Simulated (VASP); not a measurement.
# InAs (F-43m) in VASP: single point with r2SCAN

Aim: the single point of InAs with r2SCAN.

Everything below comes from runs of VASP 6.6.1. Logs are shortened: lines on timing, memory, paths and dates and some standing lists are left out, and cuts for length are marked.

**1. The cell of the first run**

The structure is cubic, space group F-43m (No. 216). The conventional cell has a = 5.976 Å, b = 5.976 Å, c = 5.976 Å, α = 90.00°, β = 90.00°, γ = 90.00°. Within 3.4 Å of In (site symmetry -43m) lie 4 As at 2.59 Å. Within 3.4 Å of As (site symmetry -43m) lie 4 In at 2.59 Å.

**2. Single point, r2SCAN (strain -1%)**

POSCAR reads:

```
InAs
1.0
    0.0000000000      2.9878200000      2.9878200000
    2.9878200000      0.0000000000      2.9878200000
    2.9878200000      2.9878200000      0.0000000000
In As
1 1
Direct
    0.0000000000      0.0000000000      0.0000000000
    0.7500000000      0.7500000000      0.7500000000
```

INCAR.step1 reads:

```
SYSTEM = InAs
PREC     = Accurate       ! precision mode
ENCUT    = 520            ! plane-wave cutoff, eV
ISMEAR   = 0              ! smearing method
SIGMA    = 0.01           ! smearing width, eV
LREAL    = .FALSE.        ! projectors in reciprocal space
LASPH    = .TRUE.         ! aspherical terms in the spheres
NELM     = 60             ! most SCF steps
NBANDS   = 16             ! bands
GGA      = PE             ! functional
ALGO     = Normal         ! electronic algorithm
EDIFF    = 1E-4           ! SCF threshold, eV
LWAVE    = .TRUE.         ! write WAVECAR
LCHARG   = .FALSE.        ! write CHGCAR
LUSENCCL = .FALSE.
```

INCAR.step2 reads:

```
SYSTEM = InAs
PREC     = Accurate       ! precision mode
ENCUT    = 520            ! plane-wave cutoff, eV
EDIFF    = 1E-7           ! SCF threshold, eV
ISMEAR   = 0              ! smearing method
SIGMA    = 0.01           ! smearing width, eV
LREAL    = .FALSE.        ! projectors in reciprocal space
LASPH    = .TRUE.         ! aspherical terms in the spheres
NELM     = 60             ! most SCF steps
ALGO     = Normal         ! electronic algorithm
ISIF     = 2              ! what is computed and relaxed
LWAVE    = .FALSE.        ! write WAVECAR
LCHARG   = .FALSE.        ! write CHGCAR
METAGGA  = R2SCAN         ! meta-GGA
LMIXTAU  = .TRUE.       
NBANDS   = 16             ! bands
ISTART   = 1            
LUSENCCL = .FALSE.
```

KPOINTS reads:

```
regular mesh
0
G
  6 6 6
  0 0 0
```

Potentials or basis: VASP PAW PBE potentials, release 64 (In_d, As).

On the command line:

```console
cat potpaw_PBE.64/In_d/POTCAR potpaw_PBE.64/As/POTCAR > POTCAR
cp INCAR.step1 INCAR
mpirun -np 1 vasp_std > vasp.out
cp INCAR.step2 INCAR
mpirun -np 1 vasp_std > vasp.out
```

OUTCAR:

```text
SYSTEM = InAs
   PREC = Accurate
   ENCUT = 520
   EDIFF = 1E-7
   ISMEAR = 0
   LREAL = .FALSE.
   LASPH = .TRUE.
   NELM = 60
   ISIF = 2
   METAGGA = R2SCAN
   ISTART = 1

 ion  position               nearest neighbor table
   1  0.000  0.000  0.000-   2 2.59   2 2.59   2 2.59   2 2.59
   2  0.750  0.750  0.750-   1 2.59   1 2.59   1 2.59   1 2.59

  LATTYP: Found a face centered cubic cell.
 ALAT       =     5.9756400000

  Lattice vectors:

 A1 = (   0.0000000000,   2.9878200000,   2.9878200000)
 A2 = (   2.9878200000,   0.0000000000,   2.9878200000)
 A3 = (   2.9878200000,   2.9878200000,   0.0000000000)

Analysis of symmetry for initial positions (statically):
=====================================================================
 Subroutine PRICEL returns:
 Original cell was already a primitive cell.

 Routine SETGRP: Setting up the symmetry group for a
 face centered cubic supercell.

 Subroutine GETGRP returns: Found 24 space group operations
 (whereof 24 operations were pure point group operations)
 out of a pool of 48 trial point group operations.

The static configuration has the point symmetry T_d .

Analysis of symmetry for dynamics (positions and initial velocities):
=====================================================================
 Subroutine PRICEL returns:
 Original cell was already a primitive cell.

 Routine SETGRP: Setting up the symmetry group for a
 face centered cubic supercell.

 Subroutine GETGRP returns: Found 24 space group operations
 (whereof 24 operations were pure point group operations)
 out of a pool of 48 trial point group operations.

The dynamic configuration has the point symmetry T_d .

 Subroutine INISYM returns: Found 24 space group operations
 (whereof 24 operations are pure point group operations),
 and found     1 'primitive' translations

----------------------------------------------------------------------------------------

                                     Primitive cell

  volume of cell :      53.3449

  direct lattice vectors                    reciprocal lattice vectors
     0.000000000  2.987820000  2.987820000    -0.167346092  0.167346092  0.167346092
     2.987820000  0.000000000  2.987820000     0.167346092 -0.167346092  0.167346092
     2.987820000  2.987820000  0.000000000     0.167346092  0.167346092 -0.167346092

  length of vectors
     4.225415566  4.225415566  4.225415566     0.289851933  0.289851933  0.289851933

  position of ions in fractional coordinates (direct lattice)
     0.000000000  0.000000000  0.000000000
     0.750000000  0.750000000  0.750000000

  ion indices of the primitive-cell ions
   primitive index   ion index
                 1           1
                 2           2

----------------------------------------------------------------------------------------

 KPOINTS: regular mesh

Automatic generation of k-mesh.
 Grid dimensions read from file:
 generate k-points for:    6    6    6

 Generating k-lattice:

  Cartesian coordinates                     Fractional coordinates (reciprocal lattice)
    -0.027891015  0.027891015  0.027891015     0.166666667  0.000000000  0.000000000
     0.027891015 -0.027891015  0.027891015     0.000000000  0.166666667  0.000000000
     0.027891015  0.027891015 -0.027891015     0.000000000  0.000000000  0.166666667

  Length of vectors
     0.048308656  0.048308656  0.048308656

  Shift w.r.t. Gamma in fractional coordinates (k-lattice)
     0.000000000  0.000000000  0.000000000

 Subroutine IBZKPT returns following result:
 ===========================================

 Found     16 irreducible k-points:

 Following reciprocal coordinates:
            Coordinates               Weight
  0.000000  0.000000  0.000000      1.000000
  0.166667  0.000000  0.000000      8.000000
  0.333333  0.000000  0.000000      8.000000
  0.500000  0.000000  0.000000      4.000000
  0.166667  0.166667  0.000000      6.000000
  0.333333  0.166667  0.000000     24.000000
[... 8 lines left out ...]
 -0.333333  0.333333  0.166667     24.000000
 -0.333333  0.500000  0.166667     12.000000
   k-points           NKPTS =     16   k-points in BZ     NKDIM =     16   number of bands    NBANDS=     16
   number of dos      NEDOS =    301   number of ions     NIONS =      2
   total plane-waves  NPLWV =  32768
   dimension x,y,z NGX =    32 NGY =   32 NGZ =   32
   dimension x,y,z NGXF=    64 NGYF=   64 NGZF=   64
   ions per type =               1   1
   NGX,Y,Z   is equivalent  to a cutoff of  12.59, 12.59, 12.59 a.u.
   NGXF,Y,Z  is equivalent  to a cutoff of  25.18, 25.18, 25.18 a.u.
 SYSTEM =  InAs
   PREC   = accura    normal or accurate (medium, high low for compatibility)
   ISTART =      1    job   : 0-new  1-cont  2-samecut
   ICHARG =      0    charge: 1-file 2-atom 10-const
   ISPIN  =      1    spin polarized calculation?
   LNONCOLLINEAR =      F non collinear calculations
   LSORBIT =      F    spin-orbit coupling
   LASPH  =      T    aspherical Exc in radial PAW
   ENCUT  =  520.0 eV  38.22 Ry    6.18 a.u.   7.86  7.86  7.86*2*pi/ulx,y,z
   NELM   =     60;   NELMIN=  2; NELMDL=  0     # of ELM steps
   EDIFF  = 0.1E-06   stopping-criterion for ELM
   LREAL  =      F    real-space projection
   EDIFFG = 0.1E-05   stopping-criterion for IOM
   NSW    =      0    number of steps for IOM
   IBRION =     -1    ionic relax: 0-MD 1-quasi-New 2-CG
   NFREE  =      0    steps in history (QN), initial steepest desc. (CG)
   ISIF   =      2    stress and relaxation
   ISYM   =      2    0-nonsym 1-usesym 2-fastsym
   POTIM  = 0.5000    time-step for ionic-motion
   TEBEG  =    0.0;   TEEND  =   0.0 temperature during run
   PSTRESS=    0.0 pullay stress
   NELECT =      18.0000    total number of electrons
   NUPDOWN=      -1.0000    fix difference up-down
   EMIN   =  10.00;   EMAX   =-10.00  energy-range for DOS
   EFERMI =   0.00;   METHOD = LEGACY
   ISMEAR =     0;   SIGMA  =   0.01  broadening in eV -4-tet -1-fermi 0-gaus
   EFERMI_NEDOS =   21; number of points for ismear=-14 and -15
   IALGO  =     38    algorithm
   IMIX   =      4    mixing-type and parameters
     AMIX     =   0.40;   BMIX     =  1.00
     AMIX_MAG =   1.60;   BMIX_MAG =  1.00
  volume/ion in A,a.u.               =      26.67       179.99
  Fermi-wavevector in a.u.,A,eV,Ry     =   1.139728  2.153774 17.673696  1.298980
  Thomas-Fermi vector in A             =   2.276431
   LORBIT       =      0    0 simple, 1 ext, 2 COOP (PROOUT), +10 PAW based schemes
   METAGGA = R2SCAN    functional components
   LHFCALC =     F    Hartree Fock is set to
   AEXX    =    0.0000 exact exchange contribution
   IVDW    =     0    specifies the selected vdW correction
   LEPSILON=     F    determine dielectric tensor
   LRPA    =     F    only Hartree local field effects (RPA)
 non-spin polarized calculation
 Gauss-broadening in eV      SIGMA  =   0.01
  energy-cutoff  :      520.00
  volume of cell :       53.34
 maximum number of plane-waves:      1459
   NGX = 15   NGY = 15   NGZ = 15

 number of electron      18.0000002 magnetization

 Free energy of the ion-electron system (eV)
  ---------------------------------------------------
  ext. energy  EPLUGINS =         0.00000000
  ---------------------------------------------------
  free energy    TOTEN  =       -37.99697681 eV

  energy without entropy =      -37.99697681  energy(sigma->0) =      -37.99697681

 E-fermi :   4.7624     XC(G=0):  -9.8207

 val. band max:        4.6509677241   @ k =   0.0000   0.0000   0.0000
 cond. band min:       5.0972281566   @ k =   0.0000   0.0000   0.0000
 fundamental gap:      0.4462604325
 Fermi energy:         4.7623664293

 k-point     1 :       0.0000    0.0000    0.0000
  band No.  band energies     occupation
      1     -10.2824      2.00000
      2     -10.2824      2.00000
      3     -10.2824      2.00000
      4     -10.1175      2.00000
      5     -10.1175      2.00000
      6      -7.8939      2.00000
[... 8 lines left out ...]
     15      14.9134      0.00000
     16      14.9134      0.00000

 k-point     2 :       0.1667    0.0000    0.0000
  band No.  band energies     occupation
      1     -10.3266      2.00000
      2     -10.2703      2.00000
      3     -10.2703      2.00000
      4     -10.1175      2.00000
      5     -10.1175      2.00000
      6      -7.5752      2.00000
[... 8 lines left out ...]
     15      13.7790      0.00000
     16      13.9204      0.00000

 k-point     3 :       0.3333    0.0000    0.0000
  band No.  band energies     occupation
      1     -10.4040      2.00000
      2     -10.2501      2.00000
      3     -10.2501      2.00000
      4     -10.1133      2.00000
      5     -10.1133      2.00000
      6      -6.7829      2.00000
[... 8 lines left out ...]
     15      14.3342      0.00000
     16      14.3342      0.00000

 k-point     4 :       0.5000    0.0000    0.0000
  band No.  band energies     occupation
      1     -10.4388      2.00000
      2     -10.2424      2.00000
      3     -10.2424      2.00000
      4     -10.1086      2.00000
      5     -10.1086      2.00000
      6      -6.2281      2.00000
[... 8 lines left out ...]
     15      16.1756      0.00000
     16      16.1756      0.00000
[... 172 lines left out ...]
 k-point    14 :       0.5000    0.3333    0.1667
  band No.  band energies     occupation
      1     -10.4544      2.00000
      2     -10.2267      2.00000
      3     -10.2125      2.00000
      4     -10.1362      2.00000
      5     -10.1038      2.00000
      6      -6.1838      2.00000
[... 8 lines left out ...]
     15      16.1164      0.00000
     16      17.5403      0.00000

 k-point    15 :      -0.3333    0.3333    0.1667
  band No.  band energies     occupation
      1     -10.4699      2.00000
      2     -10.2252      2.00000
      3     -10.2021      2.00000
      4     -10.1314      2.00000
      5     -10.1084      2.00000
      6      -5.7552      2.00000
[... 8 lines left out ...]
     15      16.3296      0.00000
     16      17.2780      0.00000

 k-point    16 :      -0.3333    0.5000    0.1667
  band No.  band energies     occupation
      1     -10.4887      2.00000
      2     -10.2093      2.00000
      3     -10.1885      2.00000
      4     -10.1454      2.00000
      5     -10.1011      2.00000
      6      -5.5728      2.00000
[... 8 lines left out ...]
     15      17.1221      0.00000
     16      17.4058      0.00000

------------------------ aborting loop because EDIFF is reached ----------------------------------------

  FORCE on cell =-STRESS in cart. coord.  units (eV):
  Direction    XX          YY          ZZ          XY          YZ          ZX
  --------------------------------------------------------------------------------------
  -------------------------------------------------------------------------------------
  Total        1.4794318      1.4794318      1.4794318     -0.0000000     -0.0000000     -0.0000000
  in kB       44.4336767     44.4336767     44.4336767     -0.0000000     -0.0000000     -0.0000000
  external PRESSURE =      44.4336767 kB  Pullay stress =       0.0000000 kB

 VOLUME and BASIS-vectors are now :
 -----------------------------------------------------------------------------
  energy-cutoff  :      520.00
  volume of cell :       53.34
      direct lattice vectors                 reciprocal lattice vectors
     0.000000000  2.987820000  2.987820000    -0.167346092  0.167346092  0.167346092
     2.987820000  0.000000000  2.987820000     0.167346092 -0.167346092  0.167346092
     2.987820000  2.987820000  0.000000000     0.167346092  0.167346092 -0.167346092

 POSITION                                       TOTAL-FORCE (eV/Angst)
 -----------------------------------------------------------------------------------
      0.00000      0.00000      0.00000         0.000000      0.000000      0.000000
      4.48173      4.48173      4.48173        -0.000000     -0.000000     -0.000000
 -----------------------------------------------------------------------------------
    total drift:                                0.000004      0.000004      0.000004

  FREE ENERGIE OF THE ION-ELECTRON SYSTEM (eV)
  ---------------------------------------------------
  free  energy   TOTEN  =       -37.9969768111 eV

  energy  without entropy=      -37.9969768111  energy(sigma->0) =      -37.99697681
```

It took 75 s on 1 × NVIDIA H100 80GB with 1 thread of AMD EPYC 7R13 (Zen 3), shared host; peak memory 1.2 GiB.

What came out:

| Item | Value |
| --- | --- |
| Free energy | -37.9970 eV |
| Pressure | 4.4 GPa |
| Band gap on the k mesh | 0.45 eV, direct |

Caveat: the cell differs from its parent crystal (strain -1%); the PAW data sets were made with another functional, which shifts forces and pressure a little; spin-orbit coupling is left out, which moves the levels of the heavy elements.
